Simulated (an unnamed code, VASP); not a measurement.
# TiClO in two plane-wave programs

Aim: how closely do two programs agree when they are given the same cell, functional and k mesh? The cell is taken from a series of runs on this material, whose earlier steps may have relaxed, scaled, displaced or heated it; both programs get it as it stands.

Calculated with the unnamed code; plane waves, with VASP 6.6.1 beside it; r2SCAN, DFT+U.

## 1. The starting structure

The structure is orthorhombic, space group Pmmn (No. 59). The conventional cell has a = 3.380 Å, b = 3.790 Å, c = 8.030 Å, α = 90.00°, β = 90.00°, γ = 90.00°. Nearest to Ti lie 4 O at 1.95 to 2.26 Å and 2 Cl at 2.32 Å. Nearest to Cl lie 2 Ti at 2.32 Å. Nearest to O lie 4 Ti at 1.95 to 2.26 Å. Farther neighbours and most contacts between anions are not listed.

As a file:

```
Ti Cl O
1.0
     3.38000    0.00000    0.00000
     0.00000    3.79000    0.00000
     0.00000    0.00000    8.03000
Ti Cl O
2 2 2
Direct
  0.00000 0.50000 0.12200
  0.50000 0.00000 0.87800
  0.50000 0.50000 0.32000
  0.00000 0.00000 0.68000
  0.50000 0.50000 0.93500
  0.00000 0.00000 0.06500
```

## 2. VASP: relaxation of cell and atoms, r2SCAN, DFT+U

The relaxed volume is the usual yardstick between codes: in a stiff, nearly cubic crystal its relative difference is about their pressure difference at one cell divided by the bulk modulus.

Lines of VASP's logs that name or quote its potential files are left out.

Contents of INCAR:

```
SYSTEM = TiClO
PREC = Accurate
ENCUT = 660
EDIFF = 1E-07
NELM = 200
ISMEAR = -1
SIGMA = 0.1
LREAL = .FALSE.
ALGO = Normal
METAGGA = R2SCAN
LASPH = .TRUE.
NBANDS = 31
LDAU = .TRUE.
LDAUTYPE = 2
LDAUL = 2 -1 -1
LDAUU = 1.5 0 0
LDAUJ = 0 0 0
LDAUPRINT = 1
LMAXMIX = 4
LORBIT = 11
LWAVE = .FALSE.
LCHARG = .FALSE.
ISIF = 3
IBRION = 2
NSW = 80
EDIFFG = -0.005
GGA_COMPAT = .FALSE.
NELMIN = 4
LMIXTAU = .TRUE.
KPAR = 2
```

Contents of POSCAR:

```
TiClO
1.0
    3.3800000000      0.0000000000      0.0000000000
    0.0000000000      3.7900000000      0.0000000000
    0.0000000000      0.0000000000      8.0300000000
Ti Cl O
2 2 2
Direct
    0.0000000000      0.5000000000      0.1220000000
    0.5000000000      0.0000000000      0.8780000000
    0.5000000000      0.5000000000      0.3200000000
    0.0000000000      0.0000000000      0.6800000000
    0.5000000000      0.5000000000      0.9350000000
    0.0000000000      0.0000000000      0.0650000000
```

Contents of KPOINTS:

```
Automatic mesh
0
Gamma
10 9 4
0 0 0
```

The projector-augmented-wave data sets are Ti_sv, Cl and O (PBE family, release 64).

Command:

```console
$ mpirun -np 2 vasp_std
```

Numbers of over 12 decimals in the logs are rounded to 6 here.

Output:

```text
[banner, memory and clock lines left out]
running    2 mpi-ranks, on    1 nodes
 distrk:  each k-point on    1 cores,    2 groups
 distr:  one band on    1 cores,    1 groups

 POSCAR found type information on POSCAR TiClO
 POSCAR found :  3 types and       6 ions
|                                                                             |
|               ----> ADVICE to this user running VASP <----                  |
|                                                                             |
|     You enforced a specific xc type in the INCAR file but a different       |
|     [... a line on the potential file left out ...]
|     I HOPE YOU KNOW WHAT YOU ARE DOING!                                     |
|                                                                             |

 LDA part: xc-table for (None), standard interpolation
 POSCAR, INCAR and KPOINTS ok, starting setup
 FFT: planning ... GRIDC
 FFT: planning ... GRID_SOFT
 FFT: planning ... GRID
 WAVECAR not read
 entering main loop
       N       E                     dE             d eps       ncg     rms          rms(c)
DAV:   1     0.701992857357E+03    0.70199E+03   -0.28592E+04  5580   0.206E+03
DAV:   2     0.357376922283E+02   -0.66626E+03   -0.64623E+03  5851   0.572E+02
DAV:   3    -0.771149523683E+02   -0.11285E+03   -0.11133E+03  8705   0.203E+02
DAV:   4    -0.856759448086E+02   -0.85610E+01   -0.84679E+01  8851   0.520E+01
DAV:   5    -0.862399621363E+02   -0.56402E+00   -0.56298E+00  7897   0.108E+01    0.240E+01
DAV:   6    -0.693778389499E+02    0.16862E+02   -0.51431E+01  7845   0.690E+01    0.937E+00
DAV:   7    -0.631742509048E+02    0.62036E+01   -0.44710E+00  7060   0.139E+01    0.482E+00
DAV:   8    -0.647116036014E+02   -0.15374E+01   -0.13656E+00  6217   0.110E+01    0.221E+00
DAV:   9    -0.622000426731E+02    0.25116E+01   -0.11989E+00  6224   0.950E+00    0.988E-01
DAV:  10    -0.628467551307E+02   -0.64671E+00   -0.35545E-01  6742   0.497E+00    0.638E-01
DAV:  11    -0.627601348048E+02    0.86620E-01   -0.98277E-02  6630   0.249E+00    0.262E-01
DAV:  12    -0.628757779982E+02   -0.11564E+00   -0.81840E-02  6442   0.231E+00    0.143E-01
DAV:  13    -0.628809810700E+02   -0.52031E-02   -0.98918E-03  6805   0.847E-01    0.818E-02
DAV:  14    -0.628782614172E+02    0.27197E-02   -0.36006E-03  7766   0.521E-01    0.819E-02
DAV:  15    -0.628821665704E+02   -0.39052E-02   -0.20474E-03  6937   0.390E-01    0.322E-02
DAV:  16    -0.628824306980E+02   -0.26413E-03   -0.20859E-04  6802   0.150E-01    0.168E-02
DAV:  17    -0.628825309517E+02   -0.10025E-03   -0.89587E-05  7254   0.884E-02    0.988E-03
DAV:  18    -0.628825247583E+02    0.61934E-05   -0.46883E-05  6758   0.474E-02    0.911E-03
DAV:  19    -0.628825862298E+02   -0.61472E-04   -0.50805E-05  6700   0.596E-02    0.599E-03
DAV:  20    -0.628825863963E+02   -0.16642E-06   -0.41813E-06  7623   0.168E-02    0.392E-03
DAV:  21    -0.628825902163E+02   -0.38201E-05   -0.19794E-06  7289   0.117E-02    0.165E-03
DAV:  22    -0.628825910451E+02   -0.82879E-06   -0.48012E-07  5952   0.629E-03    0.936E-04
DAV:  23    -0.628825914192E+02   -0.37413E-06   -0.31320E-07  5684   0.496E-03    0.685E-04
DAV:  24    -0.628825914662E+02   -0.46990E-07   -0.54677E-08  4421   0.241E-03
   1 F= -.62882591E+02 E0= -.62817207E+02  d E =-.628826E+02
[... from here on, the cycles between the ionic steps are left out ...]
  14 F= -.63194826E+02 E0= -.63143747E+02  d E =-.104468E-02
  15 F= -.63194826E+02 E0= -.63143751E+02  d E =-.104470E-02
  16 F= -.63195303E+02 E0= -.63145148E+02  d E =-.477155E-03
  17 F= -.63195578E+02 E0= -.63146542E+02  d E =-.752077E-03
  18 F= -.63195614E+02 E0= -.63146902E+02  d E =-.787579E-03
  19 F= -.63195614E+02 E0= -.63146783E+02  d E =0.552136E-07
  20 F= -.63195620E+02 E0= -.63146852E+02  d E =-.683017E-05
  21 F= -.63195621E+02 E0= -.63146849E+02  d E =-.695716E-05
 curvature:  -0.35 expect dE=-0.136E-05 dE for cont linesearch -0.160E-08
 trial: gam= 0.13758 g(F)=  0.350E-05 g(S)=  0.359E-06 ort = 0.357E-06 (trialstep = 0.106E+01)
 search vector abs. value=  0.449E-05
 bond charge predicted
       N       E                     dE             d eps       ncg     rms          rms(c)
DAV:   1    -0.631956250352E+02   -0.44061E-05   -0.62495E-04  5972   0.199E-01    0.148E-02
DAV:   2    -0.631956244119E+02    0.62329E-06   -0.44568E-05  6988   0.467E-02    0.817E-03
DAV:   3    -0.631956244711E+02   -0.59169E-07   -0.45369E-06  7816   0.175E-02    0.444E-03
DAV:   4    -0.631956242750E+02    0.19602E-06   -0.10605E-06  6820   0.792E-03    0.159E-03
DAV:   5    -0.631956242371E+02    0.37945E-07   -0.46471E-07  5938   0.599E-03
  22 F= -.63195624E+02 E0= -.63146841E+02  d E =-.362431E-05
 trial-energy change:   -0.000004  1 .order   -0.000003   -0.000004   -0.000003
 step:   2.8874(harm=  2.8874)  dis= 0.00079  next Energy=   -63.195626 (dE=-0.564E-05)
 reached required accuracy - stopping structural energy minimisation
```

Hardware: 2 MPI ranks of Intel Xeon Platinum 8559C (Emerald Rapids), shared host.

Parts of OUTCAR (step 2):

```text
ion  position               nearest neighbor table
   1  0.000  0.500  0.122-   6 1.95   6 1.95   5 2.26   5 2.26   3 2.32   3 2.32
   2  0.500  0.000  0.878-   5 1.95   5 1.95   6 2.26   6 2.26   4 2.32   4 2.32
   3  0.500  0.500  0.320-   1 2.32   1 2.32
   4  0.000  0.000  0.680-   2 2.32   2 2.32
   5  0.500  0.500  0.935-   2 1.95   2 1.95   1 2.26   1 2.26
   6  0.000  0.000  0.065-   1 1.95   1 1.95   2 2.26   2 2.26

  LATTYP: Found a simple orthorhombic cell.
 ALAT       =     3.3800000000
 B/A-ratio  =     1.1213017751
 C/A-ratio  =     2.3757396450

 Subroutine GETGRP returns: Found  8 space group operations
 (whereof  4 operations were pure point group operations)

The static configuration has the point symmetry C_2v.
 The point group associated with its full space group is D_2h.

 Found     90 irreducible k-points:

   k-points           NKPTS =     90   k-points in BZ     NKDIM =     90   number of bands    NBANDS=     31

   dimension x,y,z NGX =    28 NGY =   32 NGZ =   70
   dimension x,y,z NGXF=    56 NGYF=   64 NGZF=  140

   ENCUT  =  660.0 eV  48.51 Ry    6.96 a.u.   7.08  7.94 16.82*2*pi/ulx,y,z

   NELECT =      50.0000    total number of electrons

 k-points in reciprocal lattice and weights: Automatic mesh
   0.00000000  0.00000000  0.00000000       0.003
   0.10000000  0.00000000  0.00000000       0.006
   0.20000000  0.00000000  0.00000000       0.006
   0.30000000  0.00000000  0.00000000       0.006
   0.40000000  0.00000000  0.00000000       0.006
   0.50000000  0.00000000  0.00000000       0.003
   0.00000000  0.11111111  0.00000000       0.006
   0.10000000  0.11111111  0.00000000       0.011
   0.20000000  0.11111111  0.00000000       0.011
[...]
0.40000000  0.44444444  0.50000000       0.011
   0.50000000  0.44444444  0.50000000       0.006

atom =   1  type =  1  l = 2

 onsite density matrix

spin component  1

  0.0954  0.0000  0.0000  0.0000  0.0000
  0.0000  0.0826  0.0000  0.0000  0.0000
  0.0000  0.0000  0.3389  0.0000 -0.0723
  0.0000  0.0000  0.0000  0.1466  0.0000
  0.0000  0.0000 -0.0723  0.0000  0.2286

spin component  2

 occupancies and eigenvectors

  o =  0.0826  v =  0.0000  1.0000  0.0000  0.0000  0.0000  0.0000  0.0000  0.0000  0.0000  0.0000      0.0000  0.0000  0.0000  0.0000  0.0000  0.0000  0.0000  0.0000  0.0000  0.0000
  o =  0.0826  v =  0.0000  0.0000  0.0000  0.0000  0.0000  0.0000  1.0000  0.0000  0.0000  0.0000      0.0000  0.0000  0.0000  0.0000  0.0000  0.0000  0.0000  0.0000  0.0000  0.0000
  o =  0.0954  v =  0.0000  0.0000  0.0000  0.0000  0.0000  1.0000  0.0000  0.0000  0.0000  0.0000      0.0000  0.0000  0.0000  0.0000  0.0000  0.0000  0.0000  0.0000  0.0000  0.0000
  o =  0.0954  v =  1.0000  0.0000  0.0000  0.0000  0.0000  0.0000  0.0000  0.0000  0.0000  0.0000      0.0000  0.0000  0.0000  0.0000  0.0000  0.0000  0.0000  0.0000  0.0000  0.0000
  o =  0.1466  v =  0.0000  0.0000  0.0000  1.0000  0.0000  0.0000  0.0000  0.0000  0.0000  0.0000      0.0000  0.0000  0.0000  0.0000  0.0000  0.0000  0.0000  0.0000  0.0000  0.0000
  o =  0.1466  v =  0.0000  0.0000  0.0000  0.0000  0.0000  0.0000  0.0000  0.0000  1.0000  0.0000      0.0000  0.0000  0.0000  0.0000  0.0000  0.0000  0.0000  0.0000  0.0000  0.0000
  o =  0.1928  v =  0.0000  0.0000 -0.4437  0.0000 -0.8962  0.0000  0.0000  0.0000  0.0000  0.0000      0.0000  0.0000  0.0000  0.0000  0.0000  0.0000  0.0000  0.0000  0.0000  0.0000
  o =  0.1928  v =  0.0000  0.0000  0.0000  0.0000  0.0000  0.0000  0.0000 -0.4437  0.0000 -0.8962      0.0000  0.0000  0.0000  0.0000  0.0000  0.0000  0.0000  0.0000  0.0000  0.0000
  o =  0.3747  v =  0.0000  0.0000  0.0000  0.0000  0.0000  0.0000  0.0000 -0.8962  0.0000  0.4437      0.0000  0.0000  0.0000  0.0000  0.0000  0.0000  0.0000  0.0000  0.0000  0.0000
  o =  0.3747  v =  0.0000  0.0000 -0.8962  0.0000  0.4437  0.0000  0.0000  0.0000  0.0000  0.0000      0.0000  0.0000  0.0000  0.0000  0.0000  0.0000  0.0000  0.0000  0.0000  0.0000

atom =   2  type =  1  l = 2

 onsite density matrix

spin component  1

spin component  2

 occupancies and eigenvectors

 average (electrostatic) potential at core
       1 -82.1572       2 -82.1572       3 -94.8330       4 -94.8330       5 -75.4391
       6 -75.4391

 E-fermi :   5.4744

 k-point     1 :       0.0000    0.0000    0.0000
  band No.  band energies     occupation
    ...
     22       0.9367      2.00000
     23       1.3781      2.00000
     24       1.7823      2.00000
     25       4.5103      1.99987
     26       4.8469      1.99624
     27       5.6720      0.24347
     28       6.4427      0.00012
     29       6.9617      0.00000
     30       7.0974      0.00000
     31       7.5465      0.00000

 k-point     2 :       0.1000    0.0000    0.0000
  band No.  band energies     occupation
    ...
     22       0.9697      2.00000
     23       1.0383      2.00000
     24       1.3720      2.00000
     25       4.7523      1.99854
     26       5.0344      1.97574
     27       5.6251      0.36275
     28       6.3639      0.00027
     29       6.9338      0.00000
     30       7.0717      0.00000
     31       7.5083      0.00000

 k-point     3 :       0.2000    0.0000    0.0000
  band No.  band energies     occupation
    ...
     23       0.8973      2.00000
     24       1.0736      2.00000
     25       5.2433      1.81957
     26       5.4661      1.04155
     27       5.5331      0.71450
     28       6.1633      0.00204
     29       6.8474      0.00000
     30       6.9932      0.00000
     31       7.4394      0.00000

 k-point     4 :       0.3000    0.0000    0.0000
  band No.  band energies     occupation
    ...
     21       0.5854      2.00000
     22       0.6026      2.00000
     23       1.0821      2.00000
     24       1.2132      2.00000
     25       5.4786      0.97883
     26       5.7816      0.08850
     27       5.9213      0.02265
     28       5.9864      0.01188
     29       6.7201      0.00001
     30       6.8662      0.00000
    ...

 k-point     5 :       0.4000    0.0000    0.0000
  band No.  band energies     occupation
    ...
     21       0.4092      2.00000
     22       0.6176      2.00000
     23       1.2541      2.00000
     24       1.3247      2.00000
     25       5.4957      0.89373
     26       5.7133      0.16798
     27       6.2717      0.00069
     28       6.4243      0.00015
     29       6.6161      0.00002
     30       6.7180      0.00001
    ...

 k-point     6 :       0.5000    0.0000    0.0000
  band No.  band energies     occupation
    ...
     22       0.5549      2.00000
     23       1.3463      2.00000
     24       1.3463      2.00000
     25       5.5738      0.54009
     26       5.5738      0.54009
     27       6.5453      0.00004
     28       6.5453      0.00004
     29       6.6125      0.00002
     30       6.6125      0.00002
     31       7.6784      0.00000

  Total        0.0024067      0.0019618      0.0029303      0.0000000      0.0000000      0.0000000
  in kB        0.0377973      0.0308100      0.0460200      0.0000000      0.0000000      0.0000000
  external PRESSURE =       0.0382091 kB  Pullay stress =       0.0000000 kB

  energy-cutoff  :      660.00
  volume of cell :      102.02
      direct lattice vectors                 reciprocal lattice vectors
     3.151177237  0.000000000  0.000000000     0.317341719  0.000000000  0.000000000
     0.000000000  3.828899868  0.000000000     0.000000000  0.261171625  0.000000000
     0.000000000  0.000000000  8.455255845     0.000000000  0.000000000  0.118269632

 POSITION                                       TOTAL-FORCE (eV/Angst)
 -----------------------------------------------------------------------------------
      0.00000      1.91445      0.99761         0.000000      0.000000     -0.000322
      1.57559      0.00000      7.45765         0.000000      0.000000      0.000322
      1.57559      1.91445      2.78224         0.000000      0.000000     -0.004370
      0.00000      0.00000      5.67302         0.000000      0.000000      0.004370
      1.57559      1.91445      7.92106         0.000000      0.000000      0.000974
      0.00000      0.00000      0.53420         0.000000      0.000000     -0.000974
 -----------------------------------------------------------------------------------
    total drift:                                0.000000      0.000000      0.000000

  FREE ENERGIE OF THE ION-ELECTRON SYSTEM (eV)
  ---------------------------------------------------
  free  energy   TOTEN  =       -63.1956242371 eV

  energy  without entropy=      -63.0980576954  energy(sigma->0) =      -63.14684097

 reached required accuracy - stopping structural energy minimisation

 total charge
# of ion       s       p       d       tot
------------------------------------------
    1        2.167   6.182   1.760  10.110
    2        2.167   6.182   1.760  10.110
    3        1.613   3.579   0.000   5.191
    4        1.613   3.579   0.000   5.191
    5        1.563   3.541   0.000   5.105
    6        1.563   3.541   0.000   5.105
--------------------------------------------------
tot         10.686  26.604   3.520  40.811
```

CONTCAR:

```
TiClO
   1.00000000000000
     3.1511772369981381    0.0000000000000000    0.0000000000000000
     0.0000000000000000    3.8288998680969693    0.0000000000000000
     0.0000000000000000    0.0000000000000000    8.4552558451238244
  Ti              Cl              O
     2     2     2
Direct
     0.0000000000000000    0.5000000000000000    0.1179869121258960
     0.5000000000000000    0.0000000000000000    0.8820130878741040
     0.5000000000000000    0.5000000000000000    0.3290541093408819
     0.0000000000000000    0.0000000000000000    0.6709458906591184
     0.5000000000000000    0.5000000000000000    0.9368205932658292
     0.0000000000000000    0.0000000000000000    0.0631794067341707
```

(Part 1 of 2 ends here.)

[Lines on the potential files, build, host, timing and source positions are cut from VASP's logs without a mark.]

[Logs are printed without paths, hosts, clocks, repeated set-up lines and the standing remarks that a program may print on its own settings, such as how far it seeks lower states.]

[Hosts, paths, dates, database ids (printed as entryN), source tags and the programs' standing remarks are cut or masked in the printed files.]

[VASP runs that did not converge can be left out without a line of their own.]
